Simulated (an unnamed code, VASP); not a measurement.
# AlN in two plane-wave programs, part 2 of 2

Aim: how closely do two programs agree when they are given the same cell, functional and k mesh? The cell is taken from a series of runs on this material, whose earlier steps may have relaxed, scaled, displaced or heated it; both programs get it as it stands.

VASP 6.6.1 and the unnamed code.

So far: The starting structure; VASP: dielectric response, PBEsol.

## Step 3: unnamed code: dielectric response, PBEsol

Level of this step: the unnamed code beside VASP: Kohn-Sham DFT, plane waves, PBEsol (unnamed code).

The unnamed code runs on its default PAW (the set named soft_2) files.

The same cell, functional and mesh now go to the unnamed code, which takes its cutoff from its data sets.

Contents of input.yaml:

```yaml
crystal:
  lattice:
    - [0.0, 1.978, 1.978]
    - [1.978, 0.0, 1.978]
    - [1.978, 1.978, 0.0]
  atoms:
    - { symbol: Al, position: [0.0, 0.0, 0.0] }
    - { symbol: "N", position: [0.5, 0.5, 0.5] }
kpoints:
  mp_grid: { grid: [10, 10, 10] }
scf:
  occupations: { method: fixed }
hamiltonian:
  xc: pbesol
  pseudopotentials: { kind: paw }
dielectric: {}
```

On the command line:

```console
> dft run input.yaml --threads 4 --pin off --max-ram 8192MiB --backend cpu --events-out ev --progress --plain --runs-dir out
```

Numbers of over 12 decimals in the logs are rounded to 6 here.

Output:

```text
Engine: dft, aarch64-unknown-linux-gnu
Pseudopotentials: kind: paw
Pseudopotential: Al, paw, valence charge 3, recommended cutoff 420 eV (normal), Al.paw
Pseudopotential: N, paw, valence charge 5, recommended cutoff 420 eV (normal), N.paw
Functional definition: PBEsol
  exchange = pbesol_x
  correlation = pbesol_c
Crystal: 2 atoms, lattice volume = 15.478 Å³
Basis set: ecut = 420 eV, 307 PW (Γ), exchange–correlation on 40×40×40 points (8 copies of the dense FFT grid, shifted against one another)
Bands: 8, of which v1, the nominal top of the filled ones, is band 4 counted from 1 (3 counted from 0)
Symmetry: 48 space group operations
k-points: 102 of 1000 (irreducible under 8 space group operations, time reversal used)
Non-local potential: Al, projectors of the file, l = 0: 2, l = 1: 2, l = 2: 1
Non-local potential: N, projectors of the file, l = 0: 2, l = 1: 2, l = 2: 1
PAW form: soft (Blöchl's): semilocal exchange-correlation on the pseudo side does not see the compensation charge
PAW frozen core: Al, regenerated for the run's functional, and the local potential with it (the file was generated under x = pbe(κ = 0.804, μ = 0.219515), c = pbe(β = 0.066725))
PAW frozen core: N, regenerated for the run's functional, and the local potential with it (the file was generated under x = pbe(κ = 0.804, μ = 0.219515), c = pbe(β = 0.066725))
PAW one-centre angular grid: Al, 110 points (default); XC on 64 Gauss nodes
PAW one-centre angular grid: N, 110 points (default); XC on 64 Gauss nodes
Initial density: superposition of atomic densities (neutral atoms: chi_scale 0, normalization atom), corrected by the library's trained network
Initial wavefunctions: pseudopotential atomic-orbital guess
Functional: x = pbesol(κ = 0.804, μ = 0.123457), c = pbesol(β = 0.046)
SCF iter   1: F=—  HF=-905.696856 eV  |F-HF|=—  |Δ(HF+E_count)|=         —  Δρ=1.25e-2  dr2=2.24e-2  ethr=1.77e-3  ⟨swp⟩=4.3  Hψ=4944  notcnv=0  defer=171
preconditioner: auto → none  [insulator: Δε(μ)=4.849 eV  Ē_g=17.503 eV  n_scr=0 (ndim 8)  ℏωp=26.7 eV  f_vac=0.000  ε∞_Penn≈3.3]
SCF iter   2: F=—  HF=-905.690049 eV  |F-HF|=—  |Δ(HF+E_count)|=   6.81e-3  Δρ=3.81e-3  dr2=1.37e-3  ethr=2.79e-4  ⟨swp⟩=2.6  Hψ=2007  notcnv=0  defer=198
SCF iter   3: F=—  HF=-905.689625 eV  |F-HF|=—  |Δ(HF+E_count)|=   4.24e-4  Δρ=9.28e-4  dr2=4.23e-5  ethr=1.71e-5  ⟨swp⟩=2.5  Hψ=1365  notcnv=0  defer=189
SCF iter   4: F=—  HF=-905.689636 eV  |F-HF|=—  |Δ(HF+E_count)|=   1.13e-5  Δρ=3.27e-5  dr2=5.68e-8  ethr=5.28e-7  ⟨swp⟩=1.0  Hψ=820  notcnv=0  defer=93
SCF iter   5: F=—  HF=-905.689636 eV  |F-HF|=—  |Δ(HF+E_count)|=   5.79e-8  Δρ=4.72e-6  dr2=5.35e-10  ethr=7.10e-10  ⟨swp⟩=2.1  Hψ=1193  notcnv=0  defer=65
SCF iter   6: F=-905.689636 eV  HF=-905.689636 eV  |F-HF|=2.96e-12  |Δ(HF+E_count)|=  3.24e-10  Δρ=4.45e-7  dr2=9.58e-12  ethr=1.25e-12  ⟨swp⟩=3.5  Hψ=3201  notcnv=0
SCF 1 converged in 6 iterations: F = -905.689636 eV  dr2 = 9.58e-12
  greatest PAW one-centre occupation: 0.786 electrons in one spin orbital (limit 2), on the N atom at site 1 (counted from 0), in its partial waves of l = 0
NSCF: frozen V_eff on 2 k-points
DFPT response loops at Γ: preconditioner auto → none (the input reference at scf.mixing.eps_inf says where Resta's filter doesn't serve); β = 0.50; Broyden in place of MSR1
── the response to a field inside a basis, on 10×10×10 k-points: an SCF that follows is theirs, and a resumed run solves both again ──
Bands: 5, of which v1, the nominal top of the filled ones, is band 4 counted from 1 (3 counted from 0)
k-points: 110 of 1000 (irreducible under 12 space group operations)
Initial density: handed on by an earlier stage of this run
Initial wavefunctions: pseudopotential atomic-orbital guess (no wavefunctions were taken with the density)
Eigensolver: Dense (110 Hₖ)
SCF iter   1: F=—  HF=-905.692202 eV  |F-HF|=—  |Δ(HF+E_count)|=         —  Δρ=5.34e-4  dr2=5.76e-6  ethr=1.00e-1
preconditioner: auto → none  [insulator: Δε(μ)=5.202 eV  Ē_g=14.294 eV  n_scr=0 (ndim 8)  ℏωp=26.7 eV  f_vac=0.000  ε∞_Penn≈4.5]
SCF iter   2: F=—  HF=-905.692206 eV  |F-HF|=—  |Δ(HF+E_count)|=   4.43e-6  Δρ=2.56e-4  dr2=1.43e-6  ethr=7.20e-8
SCF iter   3: F=—  HF=-905.692208 eV  |F-HF|=—  |Δ(HF+E_count)|=   1.87e-6  Δρ=7.53e-5  dr2=3.79e-7  ethr=1.79e-8
SCF iter   4: F=-905.692208 eV  HF=-905.692208 eV  |F-HF|=1.01e-9  |Δ(HF+E_count)|=   2.41e-8  Δρ=6.71e-6  dr2=1.98e-9  ethr=4.74e-9
SCF 1 converged in 4 iterations: F = -905.692208 eV  dr2 = 1.98e-9
DFPT response loops at Γ: mixed as the last ones told, above
SCF converged after 6 iterations
Free energy (F): -905.689636 eV
Harris-Foulkes:  -905.689636 eV  (|F-HF|=2.96e-12)
Internal energy: -905.689636 eV  (E = F + TS)
E sigma→0 (E₀):  -905.689636 eV
Fermi energy:    12.107483 eV
--- Per-component energies (eV) ---
  E_band       = 43.755040
  E_kinetic    = 165.914872
  E_local      = -161.861701  (includes V_loc(G=0)·N_el)
  E_nonlocal   = 55.069921
  E_hartree    = 59.503640
  E_xc         = -103.230536
  E_vxc        = -110.847291  (∫ρ·V_xc dr)
  E_paw        = -577.927121  (= ΣΔE_a)
  E_vpaw       = -23.528115  (= ΣTr[D̂ρ^β])
  E_aug_tail   = 0.000095  (compensation charges beyond the density's cutoff)
  E_ewald      = -343.206044
  E_core_change = 0.047238  (= ΣΔE_core)
  E_smearing   = -0.000000  (= −TS)
  E_closure    = 0.000000  (closes the sum)
  Σ components = -905.689636   (vs F -905.689636, Δ=0.00e0)
--- Band table (eV; the first three rows and the last of 102) ---
  k-point 0: bands = ["-6.0400", "12.1075", "12.1075", "12.1075", "18.7236", "24.2920", "24.2920", "24.2920"]
  k-point 1: bands = ["-5.8208", "11.0751", "11.9669", "11.9669", "19.2993", "23.4167", "24.6300", "24.6300"]
  k-point 2: bands = ["-5.1814", "8.8392", "11.6292", "11.6292", "19.6951", "23.1906", "24.9921", "24.9921"]
  k-point 101: bands = ["-1.2252", "5.3644", "6.7064", "8.0827", "20.3522", "21.4741", "24.4779", "25.6979"]
--- Dielectric response (ions clamped): 3 representative field directions + reference, inside a basis on a mesh of 1000 k-points (Σ response iterations 15) ---
  ε∞ (high-frequency dielectric tensor):
        4.972852    -0.000000    -0.000000
       -0.000000     4.972852     0.000000
       -0.000000     0.000000     4.972852
  Born effective charges Z* (e; rows j = field, columns β = displacement):
    site 0:
         2.91475   -0.00000   -0.00000
        -0.00000    2.91475   -0.00000
        -0.00000    0.00000    2.91475
    site 1:
        -2.91475    0.00000    0.00000
         0.00000   -2.91475    0.00000
         0.00000   -0.00000   -2.91475
  Z* charge neutrality: 1.663e-4 e pre-enforcement
  solved inside a basis spanned on kpoints, on 10×10×10 k-points, its susceptibility summed on 14×14×14: ε∞ is read to err by 1.3e-2, Z* by 9.5e-3 e (field_mesh: kpoints solves on kpoints); Z* is corrected for what the basis lacks
```

The job ended after 5.8 s (4 threads of Arm Neoverse V2, shared host; peak memory 0.35 GiB).

## Step 4: Differences

Known differences besides the potentials themselves: fixed occupations in the unnamed code, narrow Gaussian smearing in VASP; VASP's response is taken on the typed mesh, the unnamed code refines its own for the field response alone; the cutoff is 420 eV in the unnamed code and 520 eV in VASP; the unnamed code makes its cores anew for this functional, VASP keeps those of its PBE data sets. Total energies have different zeros and are not compared.

Compared:

| quantity | unnamed code | VASP | difference |
| --- | --- | --- | --- |
| ε∞ xx | 4.97 | 4.96 | +0.20 % |
| ε∞ yy | 4.97 | 4.96 | +0.20 % |
| ε∞ zz | 4.97 | 4.96 | +0.20 % |

## Step 5: Results

| Item | Value |
| --- | --- |
| difference in ε∞ xx (dielectric response, PBEsol) | 0.20 % |

In words: The difference in ε∞ xx is 0.20 % (dielectric response, PBEsol), within the 5 % picked in this series as the mark of a large difference. How closely two codes agree says nothing of how well the functional describes the real material.

[Lines on the potential files, build, host, timing and source positions are cut from VASP's logs without a mark.]

[Logs are printed without paths, hosts, clocks, repeated set-up lines and the standing remarks that a program may print on its own settings, such as how far it seeks lower states.]

[Hosts, paths, dates, database ids (printed as entryN), source tags and the programs' standing remarks are cut or masked in the printed files.]

[VASP runs that did not converge can be left out without a line of their own.]
